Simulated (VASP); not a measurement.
# YIn (Pm-3m) in VASP: further runs

One crystal, YIn, is run at these levels: PBEsol; tasks: single point.

Program: VASP 6.6.1. These are calculated values, not measurements. Logs are shortened: lines on timing, memory, paths and dates and some standing lists are left out, and cuts for length are marked.

### Step 1. The cell of the first run

The structure is cubic, space group Pm-3m (No. 221). Conventional cell: a = 3.671 Å, b = 3.671 Å, c = 3.671 Å, α = 90.00°, β = 90.00°, γ = 90.00°. Y (site symmetry m-3m) has 8 In at 3.18 Å as nearest neighbours. In (site symmetry m-3m) has 8 Y at 3.18 Å as nearest neighbours.

### Step 2. Single point, PBEsol (cell relaxed at 2 GPa)

File INCAR:

```
SYSTEM = YIn
PREC = Accurate
ENCUT = 520
EDIFF = 1E-7
ISMEAR = -1
SIGMA = 0.1
LREAL = .FALSE.
LASPH = .TRUE.
NELM = 60
ALGO = Normal
ISIF = 2
LWAVE = .FALSE.
LCHARG = .FALSE.
GGA = PS
NBANDS = 19
```

File KPOINTS:

```
regular mesh
0
G
  12 12 12
  0 0 0
```

File POSCAR:

```
YIn
1.0
    3.6714343874      0.0000000000      0.0000000000
    0.0000000000      3.6714343874      0.0000000000
    0.0000000000      0.0000000000      3.6714343874
Y In
1 1
Direct
    0.5000000000      0.5000000000      0.5000000000
    0.0000000000      0.0000000000      0.0000000000
```

Potentials or basis: VASP PAW PBE potentials, release 64 (Y_sv, In_d).

Launch:

```bash
> cat potpaw_PBE.64/Y_sv/POTCAR potpaw_PBE.64/In_d/POTCAR > POTCAR
> mpirun -np 1 vasp_std > vasp.out
```

OUTCAR:

```text
SYSTEM = YIn
   PREC = Accurate
   ENCUT = 520
   EDIFF = 1E-7
   ISMEAR = -1
   LREAL = .FALSE.
   LASPH = .TRUE.
   NELM = 60
   ISIF = 2
   GGA = PS

 ion  position               nearest neighbor table
   1  0.500  0.500  0.500-   2 3.18   2 3.18   2 3.18   2 3.18   2 3.18   2 3.18   2 3.18   2 3.18

   2  0.000  0.000  0.000-   1 3.18   1 3.18   1 3.18   1 3.18   1 3.18   1 3.18   1 3.18   1 3.18

  LATTYP: Found a simple cubic cell.
 ALAT       =     3.6714343874

  Lattice vectors:

 A1 = (   3.6714343874,   0.0000000000,   0.0000000000)
 A2 = (   0.0000000000,   3.6714343874,   0.0000000000)
 A3 = (   0.0000000000,   0.0000000000,   3.6714343874)

Analysis of symmetry for initial positions (statically):
=====================================================================
 Subroutine PRICEL returns:
 Original cell was already a primitive cell.

 Routine SETGRP: Setting up the symmetry group for a
 simple cubic supercell.

 Subroutine GETGRP returns: Found 48 space group operations
 (whereof 48 operations were pure point group operations)
 out of a pool of 48 trial point group operations.

The static configuration has the point symmetry O_h .

Analysis of symmetry for dynamics (positions and initial velocities):
=====================================================================
 Subroutine PRICEL returns:
 Original cell was already a primitive cell.

 Routine SETGRP: Setting up the symmetry group for a
 simple cubic supercell.

 Subroutine GETGRP returns: Found 48 space group operations
 (whereof 48 operations were pure point group operations)
 out of a pool of 48 trial point group operations.

The dynamic configuration has the point symmetry O_h .

 Subroutine INISYM returns: Found 48 space group operations
 (whereof 48 operations are pure point group operations),
 and found     1 'primitive' translations

----------------------------------------------------------------------------------------

                                     Primitive cell

  volume of cell :      49.4888

  direct lattice vectors                    reciprocal lattice vectors
     3.671434387  0.000000000  0.000000000     0.272373109  0.000000000  0.000000000
     0.000000000  3.671434387  0.000000000     0.000000000  0.272373109  0.000000000
     0.000000000  0.000000000  3.671434387     0.000000000  0.000000000  0.272373109

  length of vectors
     3.671434387  3.671434387  3.671434387     0.272373109  0.272373109  0.272373109

  position of ions in fractional coordinates (direct lattice)
     0.500000000  0.500000000  0.500000000
     0.000000000  0.000000000  0.000000000

  ion indices of the primitive-cell ions
   primitive index   ion index
                 1           1
                 2           2

----------------------------------------------------------------------------------------

 KPOINTS: regular mesh

Automatic generation of k-mesh.
 Grid dimensions read from file:
 generate k-points for:   12   12   12

 Generating k-lattice:

  Cartesian coordinates                     Fractional coordinates (reciprocal lattice)
     0.022697759  0.000000000  0.000000000     0.083333333  0.000000000  0.000000000
     0.000000000  0.022697759  0.000000000     0.000000000  0.083333333  0.000000000
     0.000000000  0.000000000  0.022697759     0.000000000  0.000000000  0.083333333

  Length of vectors
     0.022697759  0.022697759  0.022697759

  Shift w.r.t. Gamma in fractional coordinates (k-lattice)
     0.000000000  0.000000000  0.000000000

 Subroutine IBZKPT returns following result:
 ===========================================

 Found     84 irreducible k-points:

 Following reciprocal coordinates:
            Coordinates               Weight
  0.000000  0.000000  0.000000      1.000000
  0.083333  0.000000  0.000000      6.000000
  0.166667  0.000000  0.000000      6.000000
  0.250000  0.000000  0.000000      6.000000
  0.333333  0.000000  0.000000      6.000000
  0.416667  0.000000  0.000000      6.000000
[... 16 lines left out ...]
  0.333333  0.333333  0.000000     12.000000
  0.416667  0.333333  0.000000     24.000000
 [... further k-points ...]
   k-points           NKPTS =     84   k-points in BZ     NKDIM =     84   number of bands    NBANDS=     19
   number of dos      NEDOS =    301   number of ions     NIONS =      2
   total plane-waves  NPLWV =  21952
   dimension x,y,z NGX =    28 NGY =   28 NGZ =   28
   dimension x,y,z NGXF=    56 NGYF=   56 NGZF=   56
   ions per type =               1   1
   NGX,Y,Z   is equivalent  to a cutoff of  12.68, 12.68, 12.68 a.u.
   NGXF,Y,Z  is equivalent  to a cutoff of  25.36, 25.36, 25.36 a.u.
 SYSTEM =  YIn
   PREC   = accura    normal or accurate (medium, high low for compatibility)
   ISTART =      0    job   : 0-new  1-cont  2-samecut
   ICHARG =      2    charge: 1-file 2-atom 10-const
   ISPIN  =      1    spin polarized calculation?
   LNONCOLLINEAR =      F non collinear calculations
   LSORBIT =      F    spin-orbit coupling
   LASPH  =      T    aspherical Exc in radial PAW
   ENCUT  =  520.0 eV  38.22 Ry    6.18 a.u.   6.83  6.83  6.83*2*pi/ulx,y,z
   NELM   =     60;   NELMIN=  2; NELMDL= -5     # of ELM steps
   EDIFF  = 0.1E-06   stopping-criterion for ELM
   LREAL  =      F    real-space projection
   EDIFFG = 0.1E-05   stopping-criterion for IOM
   NSW    =      0    number of steps for IOM
   IBRION =     -1    ionic relax: 0-MD 1-quasi-New 2-CG
   NFREE  =      0    steps in history (QN), initial steepest desc. (CG)
   ISIF   =      2    stress and relaxation
   ISYM   =      2    0-nonsym 1-usesym 2-fastsym
   POTIM  = 0.5000    time-step for ionic-motion
   TEBEG  =    0.0;   TEEND  =   0.0 temperature during run
   PSTRESS=    0.0 pullay stress
   NELECT =      24.0000    total number of electrons
   NUPDOWN=      -1.0000    fix difference up-down
   EMIN   =  10.00;   EMAX   =-10.00  energy-range for DOS
   EFERMI =   0.00;   METHOD = LEGACY
   ISMEAR =    -1;   SIGMA  =   0.10  broadening in eV -4-tet -1-fermi 0-gaus
   EFERMI_NEDOS =   21; number of points for ismear=-14 and -15
   IALGO  =     38    algorithm
   IMIX   =      4    mixing-type and parameters
     AMIX     =   0.40;   BMIX     =  1.00
     AMIX_MAG =   1.60;   BMIX_MAG =  1.00
  volume/ion in A,a.u.               =      24.74       166.98
  Fermi-wavevector in a.u.,A,eV,Ry     =   1.286203  2.430571 22.508360  1.654318
  Thomas-Fermi vector in A             =   2.418291
   LORBIT       =      0    0 simple, 1 ext, 2 COOP (PROOUT), +10 PAW based schemes
   GGA     = PS    functional components
   LHFCALC =     F    Hartree Fock is set to
   AEXX    =    0.0000 exact exchange contribution
   IVDW    =     0    specifies the selected vdW correction
   LEPSILON=     F    determine dielectric tensor
   LRPA    =     F    only Hartree local field effects (RPA)
 non-spin polarized calculation
  energy-cutoff  :      520.00
  volume of cell :       49.49
 maximum number of plane-waves:      1357
 NGX is ok and might be reduce to    28
   NGX = 13   NGY = 13   NGZ = 13

 number of electron      24.0000010 magnetization

 Free energy of the ion-electron system (eV)
  ---------------------------------------------------
  ext. energy  EPLUGINS =         0.00000000
  ---------------------------------------------------
  free energy    TOTEN  =       -10.92543670 eV

  energy without entropy =      -10.89142760  energy(sigma->0) =      -10.90843215

 E-fermi :   6.4495     XC(G=0): -10.7080

 val. band max:        6.4155618331   @ k =   0.5000   0.4167   0.0000
 cond. band min:       6.4512570072   @ k =   0.4167   0.0000   0.0000
 fundamental gap:      0.0356951741
 Fermi energy:         6.4494812229

 k-point     1 :       0.0000    0.0000    0.0000
  band No.  band energies     occupation
      1     -36.2295      2.00000
      2     -16.1737      2.00000
      3     -16.1737      2.00000
      4     -16.1737      2.00000
      5      -7.9953      2.00000
      6      -7.9953      2.00000
[... 11 lines left out ...]
     18      10.1658      0.00000
     19      13.8322      0.00000

 k-point     2 :       0.0833    0.0000    0.0000
  band No.  band energies     occupation
      1     -36.2283      2.00000
      2     -16.1936      2.00000
      3     -16.1724      2.00000
      4     -16.1724      2.00000
      5      -7.9940      2.00000
      6      -7.9841      2.00000
[... 11 lines left out ...]
     18      10.7812      0.00000
     19      14.2440      0.00000

 k-point     3 :       0.1667    0.0000    0.0000
  band No.  band energies     occupation
      1     -36.2251      2.00000
      2     -16.2476      2.00000
      3     -16.1690      2.00000
      4     -16.1690      2.00000
      5      -7.9904      2.00000
      6      -7.9533      2.00000
[... 11 lines left out ...]
     18      11.6513      0.00000
     19      14.9732      0.00000

 k-point     4 :       0.2500    0.0000    0.0000
  band No.  band energies     occupation
      1     -36.2206      2.00000
      2     -16.3202      2.00000
      3     -16.1642      2.00000
      4     -16.1642      2.00000
      5      -7.9855      2.00000
      6      -7.9112      2.00000
[... 11 lines left out ...]
     18      12.5835      0.00000
     19      14.5174      0.00000

 k-point     5 :       0.3333    0.0000    0.0000
  band No.  band energies     occupation
      1     -36.2161      2.00000
      2     -16.3915      2.00000
      3     -16.1595      2.00000
      4     -16.1595      2.00000
      5      -7.9806      2.00000
      6      -7.8951      2.00000
[... 11 lines left out ...]
     18      13.5766      0.00000
     19      13.7918      0.00000
[... 334 lines left out ...]
      2     -16.4184      2.00000
      3     -16.2865      2.00000
      4     -16.1406      2.00000
      5      -7.9502      2.00000
      6      -7.9330      2.00000
[... 11 lines left out ...]
     18      13.4293      0.00000
     19      14.0010      0.00000

 k-point    22 :       0.5000    0.2500    0.0000
  band No.  band energies     occupation
      1     -36.2032      2.00000
      2     -16.4360      2.00000
      3     -16.2842      2.00000
      4     -16.1389      2.00000
      5      -7.9542      2.00000
      6      -7.9318      2.00000
[... 11 lines left out ...]
     18      12.8192      0.00000
     19      14.0040      0.00000

 k-point    23 :       0.3333    0.3333    0.0000
  band No.  band energies     occupation
      1     -36.2032      2.00000
      2     -16.3648      2.00000
      3     -16.3525      2.00000
      4     -16.1381      2.00000
      5      -7.9598      2.00000
      6      -7.9256      2.00000
[... 11 lines left out ...]
     18      13.4452      0.00000
     19      13.6283      0.00000

 k-point    24 :       0.4167    0.3333    0.0000
  band No.  band energies     occupation
      1     -36.2001      2.00000
      2     -16.4061      2.00000
      3     -16.3504      2.00000
      4     -16.1328      2.00000
      5      -7.9747      2.00000
      6      -7.9258      2.00000
[... 11 lines left out ...]
     18      12.8907      0.00000
     19      13.2816      0.00000

 [... further k-points ...]
[... 5 lines left out ...]
  --------------------------------------------------------------------------------------
  -------------------------------------------------------------------------------------
  Total        0.6019112      0.6019112      0.6019112      0.0000000     -0.0000000      0.0000000
  in kB       19.4865836     19.4865836     19.4865836      0.0000000     -0.0000000      0.0000000
  external PRESSURE =      19.4865836 kB  Pullay stress =       0.0000000 kB

 VOLUME and BASIS-vectors are now :
 -----------------------------------------------------------------------------
  energy-cutoff  :      520.00
  volume of cell :       49.49
      direct lattice vectors                 reciprocal lattice vectors
     3.671434387  0.000000000  0.000000000     0.272373109  0.000000000  0.000000000
     0.000000000  3.671434387  0.000000000     0.000000000  0.272373109  0.000000000
     0.000000000  0.000000000  3.671434387     0.000000000  0.000000000  0.272373109

 POSITION                                       TOTAL-FORCE (eV/Angst)
 -----------------------------------------------------------------------------------
      1.83572      1.83572      1.83572         0.000000      0.000000      0.000000
      0.00000      0.00000      0.00000         0.000000      0.000000      0.000000
 -----------------------------------------------------------------------------------
    total drift:                               -0.000000      0.000000      0.000000

  FREE ENERGIE OF THE ION-ELECTRON SYSTEM (eV)
  ---------------------------------------------------
  free  energy   TOTEN  =       -10.9254367014 eV

  energy  without entropy=      -10.8914275960  energy(sigma->0) =      -10.90843215
```

Run time: 64 s. Hardware: 1 thread of Intel Xeon Platinum 8488C (Sapphire Rapids), shared host; peak memory 0.23 GiB.

Results:

```
Free energy            : -10.9254 eV
Pressure               : 1.9 GPa
Band gap on the k mesh : none (metal or under the smearing width)
```

Caveat: the PAW data sets were made with another functional, which shifts forces and pressure a little.

(Part 1 of 2 ends here.)
